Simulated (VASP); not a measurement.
# NdMg2: molecular dynamics, part 2 of 3

Wanted: temperature and structure of NdMg2 along a short trajectory. The start is a cell from a database of measured crystal structures.

VASP 6.6.1; PBEsol, 4f electrons in the core; plane waves and PAW (Nd_3, Mg).

Still holding for the runs below: The data set Nd_3 holds the 4f electrons frozen in the core, so no f bands or f moments appear.

So far. Step 2 (Relax the host): The run ended after 3 ionic steps, 0.022 eV below its first step, once forces and stress met EDIFFG = -0.02.

### Step 3. Molecular dynamics

System of this step: NdMg2. The structure is cubic, space group Fd-3m (No. 227). The conventional cell has a = 8.575 Å, b = 8.575 Å, c = 8.575 Å, α = 90.00°, β = 90.00°, γ = 90.00°. Nearest to Nd lie 12 Mg at 3.56 Å and 4 Nd at 3.71 Å. Nearest to Mg lie 6 Mg at 3.03 Å and 6 Nd at 3.56 Å. Farther neighbours are not listed.

Few k-points, a looser threshold and, at fixed cell, a modest cutoff make many steps affordable, at some cost in the accuracy of forces and more in that of pressure. The electronic smearing is set to the highest ionic temperature of the stage, and to no less than 300 K.

Input file INCAR:

```
SYSTEM = NdMg2
PREC = Normal
ENCUT = 220
EDIFF = 1E-04
NELM = 120
ISMEAR = -1
SIGMA = 0.0517
LREAL = Auto
ALGO = VeryFast
GGA = PS
NBANDS = 84
LWAVE = .FALSE.
LCHARG = .FALSE.
NCORE = 4
IBRION = 0
NSW = 150
POTIM = 2
TEBEG = 600
TEEND = 600
ISYM = 0
ISIF = 2
NELMIN = 4
MAXMIX = 40
NBLOCK = 1
RANDOM_SEED = 4983 0 0
NWRITE = 1
MDALGO = 1
ANDERSEN_PROB = 0
```

Input file POSCAR:

```
NdMg2
1.0
    8.5753445526      0.0000000000      0.0000000000
    0.0000000000      8.5753445526      0.0000000000
    0.0000000000      0.0000000000      8.5753445526
Nd Mg
8 16
Direct
    0.7500000000      0.7500000000      0.7500000000
    0.2500000000      0.2500000000      0.7500000000
    0.2500000000      0.7500000000      0.2500000000
    0.7500000000      0.2500000000      0.2500000000
    0.5000000000      0.5000000000      0.5000000000
    0.0000000000      0.0000000000      0.5000000000
    0.0000000000      0.5000000000      0.0000000000
    0.5000000000      0.0000000000      0.0000000000
    0.3750000000      0.1250000000      0.3750000000
    0.8750000000      0.6250000000      0.3750000000
    0.8750000000      0.1250000000      0.8750000000
    0.3750000000      0.6250000000      0.8750000000
    0.3750000000      0.3750000000      0.1250000000
    0.8750000000      0.8750000000      0.1250000000
    0.8750000000      0.3750000000      0.6250000000
    0.3750000000      0.8750000000      0.6250000000
    0.1250000000      0.3750000000      0.3750000000
    0.6250000000      0.8750000000      0.3750000000
    0.6250000000      0.3750000000      0.8750000000
    0.1250000000      0.8750000000      0.8750000000
    0.1250000000      0.1250000000      0.1250000000
    0.6250000000      0.6250000000      0.1250000000
    0.6250000000      0.1250000000      0.6250000000
    0.1250000000      0.6250000000      0.6250000000
```

Input file KPOINTS:

```
Automatic mesh
0
Monkhorst-Pack
2 2 2
0 0 0
```

Potentials, in the order of the species: Nd_3 and Mg (PBE family, release 64).

On the command line:

```
> mpirun -np 4 vasp_std
```

Output:

```text
[banner, memory and clock lines left out]
running    4 mpi-ranks, on    1 nodes
 distrk:  each k-point on    4 cores,    1 groups
 distr:  one band on    4 cores,    1 groups

 POSCAR found type information on POSCAR NdMg
 POSCAR found :  2 types and      24 ions
 [... a notice as in an earlier step ...]

 LDA part: xc-table for (Slater+PW92), standard interpolation
 POSCAR, INCAR and KPOINTS ok, starting setup
 FFT: planning ... GRIDC
 FFT: planning ... GRID_SOFT
 FFT: planning ... GRID
 WAVECAR not read
 prediction of wavefunctions initialized - no I/O
 entering main loop
       N       E                     dE             d eps       ncg     rms          rms(c)
RMM:   1     0.592687769816E+03    0.59269E+03   -0.27441E+04   336   0.542E+02
RMM:   2    -0.529186014325E+02   -0.64561E+03   -0.10027E+04   336   0.175E+02
RMM:   3    -0.168721551213E+02    0.36046E+02   -0.16838E+03   336   0.999E+01
RMM:   4    -0.426633702711E+02   -0.25791E+02   -0.25440E+02   336   0.378E+01
RMM:   5    -0.520395287887E+02   -0.93762E+01   -0.94123E+01   336   0.236E+01
RMM:   6    -0.579196099332E+02   -0.58801E+01   -0.55147E+01   336   0.158E+01
RMM:   7    -0.618574766397E+02   -0.39379E+01   -0.38815E+01   336   0.137E+01
RMM:   8    -0.650081131384E+02   -0.31506E+01   -0.29593E+01   336   0.108E+01
RMM:   9    -0.702696844682E+02   -0.52616E+01   -0.58970E+01  1131   0.106E+01
RMM:  10    -0.713537959192E+02   -0.10841E+01   -0.10086E+01  1161   0.406E+00
RMM:  11    -0.716585191569E+02   -0.30472E+00   -0.26274E+00  1164   0.231E+00
RMM:  12    -0.717453070900E+02   -0.86788E-01   -0.78163E-01  1162   0.121E+00    0.117E+01
RMM:  13    -0.706282975888E+02    0.11170E+01   -0.24625E+00   972   0.282E+00    0.656E+00
RMM:  14    -0.704464485688E+02    0.18185E+00   -0.10305E+00   962   0.261E+00    0.148E+00
RMM:  15    -0.704128004098E+02    0.33648E-01   -0.28728E-01   888   0.132E+00    0.404E-01
RMM:  16    -0.704206375794E+02   -0.78372E-02   -0.96793E-02   962   0.600E-01    0.396E-01
RMM:  17    -0.704246001983E+02   -0.39626E-02   -0.42081E-02  1120   0.293E-01    0.250E-01
RMM:  18    -0.704254637139E+02   -0.86352E-03   -0.18462E-02  1009   0.289E-01    0.266E-01
RMM:  19    -0.704266594124E+02   -0.11957E-02   -0.11724E-02  1004   0.201E-01    0.426E-02
RMM:  20    -0.704272574214E+02   -0.59801E-03   -0.61754E-03   957   0.960E-02    0.594E-02
RMM:  21    -0.704275823813E+02   -0.32496E-03   -0.35407E-03   733   0.639E-02    0.531E-02
RMM:  22    -0.704277224698E+02   -0.14009E-03   -0.17467E-03   622   0.527E-02    0.697E-03
RMM:  23    -0.704278207946E+02   -0.98325E-04   -0.10422E-03   573   0.386E-02    0.103E-02
RMM:  24    -0.704278645391E+02   -0.43745E-04   -0.46074E-04   510   0.317E-02
      1 T=   600. E= -.68644067E+02 F= -.70427865E+02 E0= -.70213082E+02  EK= 0.17838E+01 SP= 0.00E+00 SK= 0.00E+00
 bond charge predicted
       N       E                     dE             d eps       ncg     rms          rms(c)
RMM:   1    -0.704177102296E+02    0.10111E-01   -0.61135E-01   672   0.209E+00    0.233E-01
RMM:   2    -0.704220412312E+02   -0.43310E-02   -0.49360E-02   758   0.687E-01    0.444E-01
RMM:   3    -0.704209421426E+02    0.10991E-02   -0.13557E-02  1002   0.364E-01    0.116E-01
RMM:   4    -0.704212401555E+02   -0.29801E-03   -0.41005E-03  1035   0.188E-01    0.163E-01
RMM:   5    -0.704213200881E+02   -0.79933E-04   -0.20048E-03  1024   0.107E-01    0.164E-01
RMM:   6    -0.704212448088E+02    0.75279E-04   -0.10959E-03   957   0.887E-02    0.389E-02
RMM:   7    -0.704213044130E+02   -0.59604E-04   -0.53974E-04   814   0.670E-02
      2 T=   598. E= -.68644286E+02 F= -.70421304E+02 E0= -.70206720E+02  EK= 0.17770E+01 SP= 0.00E+00 SK= 0.00E+00
[... from here on, the cycles between the ionic steps are left out ...]
      3 T=   591. E= -.68644573E+02 F= -.70401406E+02 E0= -.70187197E+02  EK= 0.17568E+01 SP= 0.00E+00 SK= 0.00E+00
      5 T=   564. E= -.68644197E+02 F= -.70322430E+02 E0= -.70109909E+02  EK= 0.16782E+01 SP= 0.00E+00 SK= 0.00E+00
[...]
WARNING in EDDRMM: call to ZHEGV failed, returncode =   6  3     42
      7 T=   523. E= -.68643953E+02 F= -.70198125E+02 E0= -.69988377E+02  EK= 0.15542E+01 SP= 0.00E+00 SK= 0.00E+00
[...]
WARNING in EDDRMM: call to ZHEGV failed, returncode =   8  4     63
      9 T=   470. E= -.68643828E+02 F= -.70040390E+02 E0= -.69834367E+02  EK= 0.13966E+01 SP= 0.00E+00 SK= 0.00E+00
[...]
WARNING in EDDRMM: call to ZHEGV failed, returncode =   8  4     63
     11 T=   411. E= -.68643491E+02 F= -.69864145E+02 E0= -.69662332E+02  EK= 0.12207E+01 SP= 0.00E+00 SK= 0.00E+00
     13 T=   351. E= -.68643314E+02 F= -.69685724E+02 E0= -.69488408E+02  EK= 0.10424E+01 SP= 0.00E+00 SK= 0.00E+00
     15 T=   295. E= -.68643104E+02 F= -.69521350E+02 E0= -.69328676E+02  EK= 0.87825E+00 SP= 0.00E+00 SK= 0.00E+00
[...]
WARNING in EDDRMM: call to ZHEGV failed, returncode =   6  3     52
     17 T=   249. E= -.68643010E+02 F= -.69384698E+02 E0= -.69196553E+02  EK= 0.74169E+00 SP= 0.00E+00 SK= 0.00E+00
     19 T=   216. E= -.68642955E+02 F= -.69285175E+02 E0= -.69101335E+02  EK= 0.64222E+00 SP= 0.00E+00 SK= 0.00E+00
[...]
WARNING in EDDRMM: call to ZHEGV failed, returncode =   8  4     61
[...]
WARNING in EDDRMM: call to ZHEGV failed, returncode =   8  4     60
     21 T=   196. E= -.68642998E+02 F= -.69227115E+02 E0= -.69047206E+02  EK= 0.58412E+00 SP= 0.00E+00 SK= 0.00E+00
     23 T=   191. E= -.68643213E+02 F= -.69209915E+02 E0= -.69033460E+02  EK= 0.56670E+00 SP= 0.00E+00 SK= 0.00E+00
     25 T=   197. E= -.68643437E+02 F= -.69228441E+02 E0= -.69055026E+02  EK= 0.58500E+00 SP= 0.00E+00 SK= 0.00E+00
     27 T=   212. E= -.68643739E+02 F= -.69274815E+02 E0= -.69103934E+02  EK= 0.63108E+00 SP= 0.00E+00 SK= 0.00E+00
[...]
WARNING in EDDRMM: call to ZHEGV failed, returncode =   8  4     64
     29 T=   234. E= -.68643935E+02 F= -.69339528E+02 E0= -.69170670E+02  EK= 0.69559E+00 SP= 0.00E+00 SK= 0.00E+00
     31 T=   259. E= -.68644215E+02 F= -.69412749E+02 E0= -.69245474E+02  EK= 0.76853E+00 SP= 0.00E+00 SK= 0.00E+00
     33 T=   283. E= -.68644493E+02 F= -.69485610E+02 E0= -.69319436E+02  EK= 0.84112E+00 SP= 0.00E+00 SK= 0.00E+00
[...]
WARNING in EDDRMM: call to ZHEGV failed, returncode =   6  3     45
[...]
WARNING in EDDRMM: call to ZHEGV failed, returncode =   8  4     61
     35 T=   305. E= -.68644633E+02 F= -.69550594E+02 E0= -.69385101E+02  EK= 0.90596E+00 SP= 0.00E+00 SK= 0.00E+00
[...]
65 T=   268. E= -.68646099E+02 F= -.69443170E+02 E0= -.69292627E+02  EK= 0.79707E+00 SP= 0.00E+00 SK= 0.00E+00
     67 T=   258. E= -.68646084E+02 F= -.69411957E+02 E0= -.69263065E+02  EK= 0.76587E+00 SP= 0.00E+00 SK= 0.00E+00
     69 T=   247. E= -.68646046E+02 F= -.69381565E+02 E0= -.69234068E+02  EK= 0.73552E+00 SP= 0.00E+00 SK= 0.00E+00
[...]
WARNING in EDDRMM: call to ZHEGV failed, returncode =   6  3     56
     71 T=   239. E= -.68646065E+02 F= -.69355847E+02 E0= -.69209543E+02  EK= 0.70978E+00 SP= 0.00E+00 SK= 0.00E+00
     73 T=   233. E= -.68646113E+02 F= -.69338504E+02 E0= -.69193269E+02  EK= 0.69239E+00 SP= 0.00E+00 SK= 0.00E+00
     75 T=   231. E= -.68646131E+02 F= -.69332272E+02 E0= -.69188088E+02  EK= 0.68614E+00 SP= 0.00E+00 SK= 0.00E+00
     77 T=   233. E= -.68646161E+02 F= -.69338314E+02 E0= -.69195148E+02  EK= 0.69215E+00 SP= 0.00E+00 SK= 0.00E+00
[...]
WARNING in EDDRMM: call to ZHEGV failed, returncode =   8  4     44
     79 T=   239. E= -.68646232E+02 F= -.69355926E+02 E0= -.69213843E+02  EK= 0.70969E+00 SP= 0.00E+00 SK= 0.00E+00
     81 T=   248. E= -.68646258E+02 F= -.69382444E+02 E0= -.69241486E+02  EK= 0.73619E+00 SP= 0.00E+00 SK= 0.00E+00
[...]
WARNING in EDDRMM: call to ZHEGV failed, returncode =   6  3     62
[...]
WARNING in EDDRMM: call to ZHEGV failed, returncode =   8  4     59
     83 T=   258. E= -.68646455E+02 F= -.69413630E+02 E0= -.69273878E+02  EK= 0.76718E+00 SP= 0.00E+00 SK= 0.00E+00
[...]
WARNING in EDDRMM: call to ZHEGV failed, returncode =   6  3     58
     85 T=   268. E= -.68646577E+02 F= -.69444352E+02 E0= -.69305832E+02  EK= 0.79778E+00 SP= 0.00E+00 SK= 0.00E+00
     87 T=   277. E= -.68646631E+02 F= -.69469629E+02 E0= -.69332292E+02  EK= 0.82300E+00 SP= 0.00E+00 SK= 0.00E+00
     89 T=   282. E= -.68646638E+02 F= -.69485350E+02 E0= -.69349152E+02  EK= 0.83871E+00 SP= 0.00E+00 SK= 0.00E+00
[...]
WARNING in EDDRMM: call to ZHEGV failed, returncode =   6  3     61
[...]
WARNING in EDDRMM: call to ZHEGV failed, returncode =   6  3     60
     91 T=   283. E= -.68646536E+02 F= -.69488815E+02 E0= -.69353507E+02  EK= 0.84228E+00 SP= 0.00E+00 SK= 0.00E+00
     93 T=   280. E= -.68646335E+02 F= -.69479400E+02 E0= -.69344804E+02  EK= 0.83307E+00 SP= 0.00E+00 SK= 0.00E+00
     95 T=   273. E= -.68646187E+02 F= -.69458402E+02 E0= -.69324286E+02  EK= 0.81222E+00 SP= 0.00E+00 SK= 0.00E+00
[...]
WARNING in EDDRMM: call to ZHEGV failed, returncode =   8  4     59
     97 T=   263. E= -.68646110E+02 F= -.69428990E+02 E0= -.69295096E+02  EK= 0.78288E+00 SP= 0.00E+00 SK= 0.00E+00
[...]
WARNING in EDDRMM: call to ZHEGV failed, returncode =   6  3     37
     99 T=   252. E= -.68646283E+02 F= -.69395880E+02 E0= -.69262032E+02  EK= 0.74960E+00 SP= 0.00E+00 SK= 0.00E+00
[...]
WARNING in EDDRMM: call to ZHEGV failed, returncode =   8  4     45
    101 T=   242. E= -.68646259E+02 F= -.69364531E+02 E0= -.69230570E+02  EK= 0.71827E+00 SP= 0.00E+00 SK= 0.00E+00
    103 T=   234. E= -.68646127E+02 F= -.69340750E+02 E0= -.69206520E+02  EK= 0.69462E+00 SP= 0.00E+00 SK= 0.00E+00
    105 T=   230. E= -.68646113E+02 F= -.69330032E+02 E0= -.69195370E+02  EK= 0.68392E+00 SP= 0.00E+00 SK= 0.00E+00
[...]
WARNING in EDDRMM: call to ZHEGV failed, returncode =   6  3     61
    107 T=   232. E= -.68646121E+02 F= -.69336796E+02 E0= -.69201571E+02  EK= 0.69067E+00 SP= 0.00E+00 SK= 0.00E+00
    109 T=   241. E= -.68646265E+02 F= -.69363841E+02 E0= -.69227870E+02  EK= 0.71758E+00 SP= 0.00E+00 SK= 0.00E+00
[...]
WARNING in EDDRMM: call to ZHEGV failed, returncode =   6  3     53
    111 T=   258. E= -.68646421E+02 F= -.69412138E+02 E0= -.69275349E+02  EK= 0.76572E+00 SP= 0.00E+00 SK= 0.00E+00
    113 T=   280. E= -.68646603E+02 F= -.69480410E+02 E0= -.69342614E+02  EK= 0.83381E+00 SP= 0.00E+00 SK= 0.00E+00
[...]
WARNING in EDDRMM: call to ZHEGV failed, returncode =   8  4     62
    115 T=   309. E= -.68646805E+02 F= -.69564895E+02 E0= -.69425954E+02  EK= 0.91809E+00 SP= 0.00E+00 SK= 0.00E+00
    117 T=   341. E= -.68647039E+02 F= -.69659691E+02 E0= -.69519531E+02  EK= 0.10127E+01 SP= 0.00E+00 SK= 0.00E+00
    119 T=   373. E= -.68647380E+02 F= -.69757175E+02 E0= -.69615686E+02  EK= 0.11098E+01 SP= 0.00E+00 SK= 0.00E+00
    121 T=   404. E= -.68647626E+02 F= -.69848875E+02 E0= -.69705976E+02  EK= 0.12012E+01 SP= 0.00E+00 SK= 0.00E+00
[...]
WARNING in EDDRMM: call to ZHEGV failed, returncode =   8  4     46
    123 T=   430. E= -.68647864E+02 F= -.69926337E+02 E0= -.69782140E+02  EK= 0.12785E+01 SP= 0.00E+00 SK= 0.00E+00
    125 T=   449. E= -.68648088E+02 F= -.69982506E+02 E0= -.69836980E+02  EK= 0.13344E+01 SP= 0.00E+00 SK= 0.00E+00
    128 T=   460. E= -.68648346E+02 F= -.70016509E+02 E0= -.69869020E+02  EK= 0.13682E+01 SP= 0.00E+00 SK= 0.00E+00
[...]
WARNING in EDDRMM: call to ZHEGV failed, returncode =   8  4     49
    130 T=   456. E= -.68648442E+02 F= -.70003494E+02 E0= -.69854718E+02  EK= 0.13551E+01 SP= 0.00E+00 SK= 0.00E+00
    132 T=   443. E= -.68648339E+02 F= -.69964109E+02 E0= -.69814036E+02  EK= 0.13158E+01 SP= 0.00E+00 SK= 0.00E+00
    134 T=   422. E= -.68648092E+02 F= -.69903124E+02 E0= -.69751947E+02  EK= 0.12550E+01 SP= 0.00E+00 SK= 0.00E+00
    136 T=   397. E= -.68647677E+02 F= -.69828126E+02 E0= -.69675966E+02  EK= 0.11804E+01 SP= 0.00E+00 SK= 0.00E+00
    138 T=   370. E= -.68647101E+02 F= -.69748141E+02 E0= -.69595243E+02  EK= 0.11010E+01 SP= 0.00E+00 SK= 0.00E+00
    140 T=   345. E= -.68646024E+02 F= -.69673077E+02 E0= -.69519557E+02  EK= 0.10271E+01 SP= 0.00E+00 SK= 0.00E+00
    142 T=   325. E= -.68644236E+02 F= -.69611403E+02 E0= -.69457992E+02  EK= 0.96717E+00 SP= 0.00E+00 SK= 0.00E+00
    144 T=   312. E= -.68641685E+02 F= -.69567939E+02 E0= -.69414682E+02  EK= 0.92625E+00 SP= 0.00E+00 SK= 0.00E+00
    146 T=   306. E= -.68641861E+02 F= -.69550443E+02 E0= -.69397606E+02  EK= 0.90858E+00 SP= 0.00E+00 SK= 0.00E+00
[...]
WARNING in EDDRMM: call to ZHEGV failed, returncode =   8  4     54
    148 T=   308. E= -.68642149E+02 F= -.69556407E+02 E0= -.69404117E+02  EK= 0.91426E+00 SP= 0.00E+00 SK= 0.00E+00
[...]
WARNING in EDDRMM: call to ZHEGV failed, returncode =   6  3     58
    149 T=   311. E= -.68642303E+02 F= -.69566674E+02 E0= -.69414664E+02  EK= 0.92437E+00 SP= 0.00E+00 SK= 0.00E+00
Information: wavefunction orthogonal band   69  0.8953
Information: wavefunction orthogonal band   72  0.8962
Information: wavefunction orthogonal band   75  0.8527
Information: wavefunction orthogonal band   76  0.8940
Information: wavefunction orthogonal band   77  0.8962
Information: wavefunction orthogonal band   78  0.8573
Information: wavefunction orthogonal band   79  0.8968
Information: wavefunction orthogonal band   81  0.8922
Information: wavefunction orthogonal band   67  0.8803
Information: wavefunction orthogonal band   68  0.8742
Information: wavefunction orthogonal band   78  0.8874
Information: wavefunction orthogonal band   80  0.8931
 bond charge predicted
 prediction of wavefunctions
       N       E                     dE             d eps       ncg     rms          rms(c)
RMM:   1    -0.695797787293E+02   -0.13175E-01   -0.52968E-02   908   0.346E-01    0.995E-03
RMM:   2    -0.695802821399E+02   -0.50341E-03   -0.50112E-03   948   0.143E-01    0.107E-02
RMM:   3    -0.695804331744E+02   -0.15103E-03   -0.14257E-03   920   0.677E-02    0.999E-03
RMM:   4    -0.695805062650E+02   -0.73091E-04   -0.65686E-04   805   0.453E-02
    150 T=   316. E= -.68642426E+02 F= -.69580506E+02 E0= -.69428793E+02  EK= 0.93808E+00 SP= 0.00E+00 SK= 0.00E+00
Information: wavefunction orthogonal band   77  0.8905
Information: wavefunction orthogonal band   75  0.8814
Information: wavefunction orthogonal band   76  0.8767
Information: wavefunction orthogonal band   82  0.8906
Information: wavefunction orthogonal band   84  0.8784
 bond charge predicted
 prediction of wavefunctions
 wavefunctions rotated
```

It took 5.3 min on 4 MPI ranks of AMD EPYC 9R45, shared host; peak memory 0.53 GiB; 21 min of CPU time.

(Continued in part 3 of 3.)

[Lines on the potential files, build, host, timing and source positions are cut from VASP's logs without a mark.]

[Logs are printed without paths, hosts, clocks, repeated set-up lines and the standing remarks that a program may print on its own settings, such as how far it seeks lower states.]

[Hosts, paths, dates, database ids (printed as entryN), source tags and the programs' standing remarks are cut or masked in the printed files.]

[Runs that stopped without an error message from VASP are left out.]
